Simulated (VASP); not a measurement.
# LiMg (P-6m2) in VASP: further runs

One crystal, LiMg, is run at these levels: PBEsol; tasks: single point.

All numbers are computed with VASP 6.6.1; they aren't measurements. Logs are shortened: lines on timing, memory, paths and dates and some standing lists are left out, and cuts for length are marked.

**1. The structure**

Symmetry: P-6m2, No. 187, hexagonal system. The conventional cell has a = 3.072 Å, b = 3.072 Å, c = 14.888 Å, α = 90.00°, β = 90.00°, γ = 120.00°. Li (site symmetry 3m) has 3 Mg at 3.01 Å and 9 Li at 3.04 to 3.07 Å as nearest neighbours. Li (site symmetry -6m2) has 12 Li at 3.04 to 3.07 Å as nearest neighbours. Around Mg (site symmetry -6m2) lie 12 Mg at 3.07 to 3.10 Å. Around Mg (site symmetry 3m) lie 3 Li at 3.01 Å and 9 Mg at 3.07 to 3.10 Å.

The cell comes from a database or a generator and needn't be the stable form of this composition.

**2. Single point, PBEsol**

INCAR reads:

```
SYSTEM = LiMg
PREC = Accurate ; ENCUT = 520
EDIFF = 1E-7 ; ISMEAR = -1
SIGMA = 0.05 ; LREAL = .FALSE.
LASPH = .TRUE. ; NELM = 80
ALGO = Normal ; ISIF = 2
LWAVE = .FALSE. ; LCHARG = .FALSE.
GGA = PS ; NBANDS = 16
```

KPOINTS reads:

```
regular mesh
0
G
  8 8 2
  0 0 0
```

POSCAR reads:

```
LiMg
1.0
    3.0719154251      0.0000000000      0.0000000000
   -1.5359577125      2.6603570153      0.0000000000
    0.0000000000      0.0000000000     14.8880474744
Li Mg
3 3
Direct
    0.0000000000      0.0000000000      0.6659980000
    0.6666666667      0.3333333333      0.5000000000
    0.0000000000      0.0000000000      0.3340020000
    0.0000000000      0.0000000000      0.0000000000
    0.6666666667      0.3333333333      0.8292540000
    0.6666666667      0.3333333333      0.1707460000
```

Potentials or basis: VASP PAW PBE potentials, release 64 (Li_sv, Mg).

The run is started by

```bash
$ cat potpaw_PBE.64/Li_sv/POTCAR potpaw_PBE.64/Mg/POTCAR > POTCAR
$ mpirun -np 1 vasp_std > vasp.out
```

OUTCAR:

```text
SYSTEM = LiMg
   PREC = Accurate
   ENCUT = 520
   EDIFF = 1E-7
   ISMEAR = -1
   LREAL = .FALSE.
   LASPH = .TRUE.
   NELM = 80
   ISIF = 2
   GGA = PS

 ion  position               nearest neighbor table
   1  0.000  0.000  0.666-   5 3.01   5 3.01   5 3.01
   2  0.667  0.333  0.500-
   3  0.000  0.000  0.334-   6 3.01   6 3.01   6 3.01
   4  0.000  0.000  0.000-   5 3.10   6 3.10   5 3.10   6 3.10   5 3.10   6 3.10
   5  0.667  0.333  0.829-   1 3.01   1 3.01   1 3.01   4 3.10   4 3.10   4 3.10
   6  0.667  0.333  0.171-   3 3.01   3 3.01   3 3.01   4 3.10   4 3.10   4 3.10

  LATTYP: Found a hexagonal cell.
 ALAT       =     3.0719154251
 C/A-ratio  =     4.8465030491

  Lattice vectors:

 A1 = (   3.0719154251,   0.0000000000,   0.0000000000)
 A2 = (  -1.5359577125,   2.6603570153,   0.0000000000)
 A3 = (   0.0000000000,   0.0000000000,  14.8880474744)

Analysis of symmetry for initial positions (statically):
=====================================================================
 Subroutine PRICEL returns:
 Original cell was already a primitive cell.

 Routine SETGRP: Setting up the symmetry group for a
 hexagonal supercell.

 Subroutine GETGRP returns: Found 12 space group operations
 (whereof 12 operations were pure point group operations)
 out of a pool of 24 trial point group operations.

The static configuration has the point symmetry D_3h.

Analysis of symmetry for dynamics (positions and initial velocities):
=====================================================================
 Subroutine PRICEL returns:
 Original cell was already a primitive cell.

 Routine SETGRP: Setting up the symmetry group for a
 hexagonal supercell.

 Subroutine GETGRP returns: Found 12 space group operations
 (whereof 12 operations were pure point group operations)
 out of a pool of 24 trial point group operations.

The dynamic configuration has the point symmetry D_3h.

 Subroutine INISYM returns: Found 12 space group operations
 (whereof 12 operations are pure point group operations),
 and found     1 'primitive' translations

----------------------------------------------------------------------------------------

                                     Primitive cell

  volume of cell :     121.6710

  direct lattice vectors                    reciprocal lattice vectors
     3.071915425  0.000000000  0.000000000     0.325529795  0.187944700  0.000000000
    -1.535957712  2.660357015  0.000000000     0.000000000  0.375889399  0.000000000
     0.000000000  0.000000000 14.888047474     0.000000000  0.000000000  0.067167975

  length of vectors
     3.071915425  3.071915615 14.888047474     0.375889422  0.375889399  0.067167975

  position of ions in fractional coordinates (direct lattice)
     0.000000000  0.000000000  0.665998000
     0.666666667  0.333333333  0.500000000
     0.000000000  0.000000000  0.334002000
     0.000000000  0.000000000  0.000000000
     0.666666667  0.333333333  0.829254000
     0.666666667  0.333333333  0.170746000

  ion indices of the primitive-cell ions
   primitive index   ion index
                 1           1
                 2           2
                 3           3
                 4           4
                 5           5
                 6           6

----------------------------------------------------------------------------------------

 KPOINTS: regular mesh

Automatic generation of k-mesh.
 Grid dimensions read from file:
 generate k-points for:    8    8    2

 Generating k-lattice:

  Cartesian coordinates                     Fractional coordinates (reciprocal lattice)
     0.040691224  0.023493087  0.000000000     0.125000000  0.000000000  0.000000000
     0.000000000  0.046986175  0.000000000     0.000000000  0.125000000  0.000000000
     0.000000000  0.000000000  0.033583987     0.000000000  0.000000000  0.500000000

  Length of vectors
     0.046986178  0.046986175  0.033583987

  Shift w.r.t. Gamma in fractional coordinates (k-lattice)
     0.000000000  0.000000000  0.000000000

 Subroutine IBZKPT returns following result:
 ===========================================

 Found     20 irreducible k-points:

 Following reciprocal coordinates:
            Coordinates               Weight
  0.000000  0.000000  0.000000      1.000000
  0.125000  0.000000  0.000000      6.000000
  0.250000  0.000000  0.000000      6.000000
  0.375000  0.000000  0.000000      6.000000
  0.500000  0.000000  0.000000      3.000000
  0.125000  0.125000  0.000000      6.000000
[... 12 lines left out ...]
  0.250000  0.250000  0.500000      6.000000
  0.375000  0.250000  0.500000      6.000000
   k-points           NKPTS =     20   k-points in BZ     NKDIM =     20   number of bands    NBANDS=     16
   number of dos      NEDOS =    301   number of ions     NIONS =      6
   total plane-waves  NPLWV =  64512
   dimension x,y,z NGX =    24 NGY =   24 NGZ =  112
   dimension x,y,z NGXF=    48 NGYF=   48 NGZF=  224
[... 74 lines left out ...]
      4      -4.9847      2.00000
      5      -3.8836      2.00000
      6      -2.2659      2.00000
[... 8 lines left out ...]
     15      13.8244      0.00000
     16      13.8245      0.00000

 k-point     2 :       0.1250    0.0000    0.0000
  band No.  band energies     occupation
      1     -44.0486      2.00000
      2     -43.8925      2.00000
      3     -43.8922      2.00000
      4      -4.6541      2.00000
      5      -3.5605      2.00000
      6      -1.9707      2.00000
[... 8 lines left out ...]
     15      11.4850      0.00000
     16      11.9600      0.00000

 k-point     3 :       0.2500    0.0000    0.0000
  band No.  band energies     occupation
      1     -44.0442      2.00000
      2     -43.8882      2.00000
      3     -43.8880      2.00000
      4      -3.6703      2.00000
      5      -2.6002      2.00000
      6      -1.1011      2.00000
[... 8 lines left out ...]
     15       8.9518      0.00000
     16       9.7602      0.00000

 k-point     4 :       0.3750    0.0000    0.0000
  band No.  band energies     occupation
      1     -44.0398      2.00000
      2     -43.8838      2.00000
      3     -43.8838      2.00000
      4      -2.0574      2.00000
      5      -1.0324      2.00000
      6       0.2845      2.00000
[... 8 lines left out ...]
     15       6.6879      0.00000
     16       8.5137      0.00000

 k-point     5 :       0.5000    0.0000    0.0000
  band No.  band energies     occupation
      1     -44.0380      2.00000
      2     -43.8820      2.00000
      3     -43.8820      2.00000
      4       0.0464      2.00000
      5       0.2230      2.00000
      6       0.8535      2.00000
[... 8 lines left out ...]
     15       6.5547      0.00000
     16       7.0783      0.00000

 k-point     6 :       0.1250    0.1250    0.0000
  band No.  band energies     occupation
      1     -44.0455      2.00000
      2     -43.8895      2.00000
      3     -43.8892      2.00000
      4      -3.9969      2.00000
      5      -2.9188      2.00000
      6      -1.3880      2.00000
[... 8 lines left out ...]
     15       8.9927      0.00000
     16      10.1060      0.00000
[... 191 lines left out ...]
 k-point    17 :       0.2500    0.1250    0.5000
  band No.  band energies     occupation
      1     -44.0411      2.00000
      2     -43.8851      2.00000
      3     -43.8850      2.00000
      4      -2.6979      2.00000
      5      -1.6599      2.00000
      6      -0.1320      2.00000
[... 8 lines left out ...]
     15       7.6509      0.00000
     16       7.6511      0.00000

 k-point    18 :       0.3750    0.1250    0.5000
  band No.  band energies     occupation
      1     -44.0380      2.00000
      2     -43.8820      2.00000
      3     -43.8820      2.00000
      4      -0.7929      2.00000
      5       0.1718      2.00000
      6       1.3982      1.99903
[... 8 lines left out ...]
     15       6.4602      0.00000
     16       6.7324      0.00000

 k-point    19 :       0.2500    0.2500    0.5000
  band No.  band energies     occupation
      1     -44.0380      2.00000
      2     -43.8820      2.00000
      3     -43.8820      2.00000
      4      -1.1052      2.00000
      5      -0.1193      2.00000
      6       1.2725      1.99992
[... 8 lines left out ...]
     15       5.9621      0.00000
     16       6.7675      0.00000

 k-point    20 :       0.3750    0.2500    0.5000
  band No.  band energies     occupation
      1     -44.0367      2.00000
      2     -43.8807      2.00000
      3     -43.8807      2.00000
      4       0.9681      2.00000
      5       1.1397      1.99999
      6       1.7263      1.48673
[... 8 lines left out ...]
     15       5.7005      0.00000
     16       5.8341      0.00000

------------------------ aborting loop because EDIFF is reached ----------------------------------------

  FORCE on cell =-STRESS in cart. coord.  units (eV):
  Direction    XX          YY          ZZ          XY          YZ          ZX
  --------------------------------------------------------------------------------------
  -------------------------------------------------------------------------------------
  Total        1.4844976      1.4844978      0.6568405      0.0000000     -0.0000000     -0.0000000
  in kB       19.5480369     19.5480401      8.6493525      0.0000000     -0.0000000     -0.0000000
  external PRESSURE =      15.9151432 kB  Pullay stress =       0.0000000 kB

 VOLUME and BASIS-vectors are now :
 -----------------------------------------------------------------------------
  energy-cutoff  :      520.00
  volume of cell :      121.67
      direct lattice vectors                 reciprocal lattice vectors
     3.071915425  0.000000000  0.000000000     0.325529795  0.187944700  0.000000000
    -1.535957712  2.660357015  0.000000000     0.000000000  0.375889399  0.000000000
     0.000000000  0.000000000 14.888047474     0.000000000  0.000000000  0.067167975

 POSITION                                       TOTAL-FORCE (eV/Angst)
 -----------------------------------------------------------------------------------
      0.00000      0.00000      9.91541         0.000000      0.000000     -0.053398
      1.53596      0.88679      7.44402        -0.000000     -0.000000      0.000000
      0.00000      0.00000      4.97264         0.000000      0.000000      0.053398
      0.00000      0.00000      0.00000         0.000000      0.000000      0.000000
      1.53596      0.88679     12.34597        -0.000000      0.000000     -0.016080
      1.53596      0.88679      2.54207         0.000000      0.000000      0.016080
 -----------------------------------------------------------------------------------
    total drift:                               -0.000000     -0.000000      0.000000

  FREE ENERGIE OF THE ION-ELECTRON SYSTEM (eV)
  ---------------------------------------------------
  free  energy   TOTEN  =       -11.1381861621 eV

  energy  without entropy=      -11.1131528025  energy(sigma->0) =      -11.12566948
```

Wall time 98 s (1 thread of AMD EPYC 7R13, shared host); peak memory 0.21 GiB.

Results:

```
Free energy            : -11.1382 eV
Largest force          : 0.053 eV/Å
Band gap on the k mesh : none (metal or under the smearing width)
```

Forces on the atoms (eV/Å):
```
Li   0.000  0.000 -0.053
Li   0.000  0.000  0.000
Li   0.000  0.000  0.053
Mg   0.000  0.000  0.000
Mg   0.000  0.000 -0.016
Mg   0.000  0.000  0.016
```

Caveat: the cutoff is under 1.25 times the usual one of these potentials, so pressure, stress and relaxed cells hold a basis-set (Pulay) error; the PAW data sets were made with another functional, which shifts forces and pressure a little.

**3. Single point, PBEsol**

This run uses another cell than the first one, of 20.71 Å³/atom, 1.021 times its volume.

INCAR reads:

```
SYSTEM = LiMg
  ALGO = Normal
  EDIFF = 1E-7
  ENCUT = 520
  GGA = PS
  ISIF = 2
  ISMEAR = -1
  LASPH = .True.
  LCHARG = .False.
  LREAL = .False.
  LWAVE = .False.
  NBANDS = 16
  NELM = 60
  PREC = Accurate
  SIGMA = 0.05
```

KPOINTS reads:

```
k-points
0
Gamma
  8 8 2
  0 0 0
```

Edit POSCAR of step 2 so:

```diff
@@ -2,5 +2,5 @@
 1.0
-    3.0719154251      0.0000000000      0.0000000000
-   -1.5359577125      2.6603570153      0.0000000000
-    0.0000000000      0.0000000000     14.8880474744
+    3.0935493451      0.0000000000      0.0000000000
+   -1.5467746725      2.6790925411      0.0000000000
+    0.0000000000      0.0000000000     14.9928963337
 Li Mg
```

Potentials or basis: VASP PAW PBE potentials, release 64 (Li_sv, Mg).

The run is started by

```bash
$ cat potpaw_PBE.64/Li_sv/POTCAR potpaw_PBE.64/Mg/POTCAR > POTCAR
$ mpirun -np 1 vasp_std > vasp.out
```

Run time: 1.7 min. Hardware: 1 thread of AMD EPYC 7R13, shared host; peak memory 0.21 GiB.

The run converged. Its results:

| Quantity | Value |
| --- | --- |
| Free energy | -11.1597 eV |
| Largest force | 0.040 eV/Å |
| Band gap on the k mesh | none (metal or under the smearing width) |

Forces in eV/Å, atoms in the order of the input:
```
Li   0.000  0.000 -0.040
Li   0.000  0.000  0.000
Li   0.000  0.000  0.040
Mg   0.000  0.000  0.000
Mg   0.000  0.000  0.005
Mg   0.000  0.000 -0.005
```

Levels at points of the mesh, in eV from the Fermi level:
| k point | band 6 | band 7 | band 8 | band 9 | band 10 | band 11 |
| --- | --- | --- | --- | --- | --- | --- |
| (0.00, 0.00, 0.00) | -4.01 | -2.73 | -2.39 | -0.57 | 0.90 | 4.28 |
| (0.50, 0.00, 0.00) | -0.91 | -0.49 | -0.09 | 0.76 | 1.31 | 1.34 |
| (0.00, 0.00, 0.50) | -3.95 | -3.09 | -1.60 | -1.35 | 1.58 | 3.07 |
| (0.50, 0.00, 0.50) | -0.93 | -0.53 | 0.10 | 0.53 | 1.31 | 1.35 |

Caveat: the cutoff is under 1.25 times the usual one of these potentials, so pressure, stress and relaxed cells hold a basis-set (Pulay) error; the PAW data sets were made with another functional, which shifts forces and pressure a little.

**4. Single point, PBEsol**

This run uses another cell than the first one, of 21.14 Å³/atom, 1.043 times its volume.

INCAR reads:

```
SYSTEM = LiMg
PREC     = Accurate       ! precision mode
ENCUT    = 520            ! plane-wave cutoff, eV
EDIFF    = 1E-6           ! SCF threshold, eV
ISMEAR   = -1             ! smearing method
SIGMA    = 0.05           ! smearing width, eV
LREAL    = .False.        ! projectors in reciprocal space
LASPH    = .True.         ! aspherical terms in the spheres
NELM     = 100            ! most SCF steps
ALGO     = Normal         ! electronic algorithm
ISIF     = 2              ! what is computed and relaxed
LWAVE    = .False.        ! write WAVECAR
LCHARG   = .False.        ! write CHGCAR
GGA      = PS             ! functional
NBANDS   = 16             ! bands
```

KPOINTS reads:

```
Automatic mesh
0
Gamma
  8 8 2
  0 0 0
```

Edit POSCAR of step 3 so:

```diff
@@ -2,5 +2,5 @@
 1.0
-    3.0935493451      0.0000000000      0.0000000000
-   -1.5467746725      2.6790925411      0.0000000000
-    0.0000000000      0.0000000000     14.9928963337
+    3.1148848423      0.0000000000      0.0000000000
+   -1.5574424212      2.6975696253      0.0000000000
+    0.0000000000      0.0000000000     15.0962988863
 Li Mg
```

The run is started by

```bash
$ cat potpaw_PBE.64/Li_sv/POTCAR potpaw_PBE.64/Mg/POTCAR > POTCAR
$ mpirun -np 1 vasp_std > vasp.out
```

Wall time 92 s (1 thread of AMD EPYC 7R13, shared host); peak memory 0.21 GiB.

Results (log left out):

```yaml
Free_energy: -11.1713 eV
Largest_force: 0.027 eV/Å
Band_gap_on_the_k_mesh: none (metal or under the smearing width)
```

Forces in eV/Å, atoms in the order of the input:
```
Li   0.000  0.000 -0.027
Li   0.000  0.000  0.000
Li   0.000  0.000  0.027
Mg   0.000  0.000  0.000
Mg   0.000  0.000  0.024
Mg   0.000  0.000 -0.024
```

Levels at points of the mesh, in eV from the Fermi level:
| k point | band 4 | band 5 | band 6 | band 7 | band 8 | band 9 | band 10 | band 11 | band 12 | band 13 |
| --- | --- | --- | --- | --- | --- | --- | --- | --- | --- | --- |
| (0.00, 0.00, 0.00) | -6.60 | -5.54 | -3.97 | -2.71 | -2.37 | -0.56 | 0.87 | 4.22 | 4.81 | 9.25 |
| (0.50, 0.00, 0.00) | -1.68 | -1.54 | -0.90 | -0.50 | -0.09 | 0.75 | 1.30 | 1.31 | 2.56 | 2.89 |
| (0.00, 0.00, 0.50) | -6.60 | -5.54 | -3.91 | -3.07 | -1.58 | -1.34 | 1.56 | 3.01 | 6.68 | 7.07 |
| (0.50, 0.00, 0.50) | -1.68 | -1.54 | -0.91 | -0.53 | 0.10 | 0.52 | 1.28 | 1.33 | 2.90 | 3.04 |

Caveat: the cutoff is under 1.25 times the usual one of these potentials, so pressure, stress and relaxed cells hold a basis-set (Pulay) error; the PAW data sets were made with another functional, which shifts forces and pressure a little.

**5. The runs side by side**

```csv
cell,gap on the mesh (eV),largest force (eV/Å)
"P-6m2, 20.28 Å³/atom",none,0.05
"P-6m2, 20.71 Å³/atom",none,0.04
"P-6m2, 21.14 Å³/atom",none,0.03
```

Alike in all rows: task single point; level PBEsol; potentials or basis VASP PAW PBE potentials, release 64 (Li_sv, Mg); no spin polarisation; k mesh 8 × 8 × 2; cutoff (eV) 520; smearing fermi-dirac 0.05 eV.

Every run on the cell as given and a fine mesh finds a metal.

Caveats: the cutoff is under 1.25 times the usual one of these potentials, so pressure, stress and relaxed cells hold a basis-set (Pulay) error; the PAW data sets were made with another functional, which shifts forces and pressure a little.

Total energies depend on the potentials used, so only differences within one code and one set of settings carry meaning.
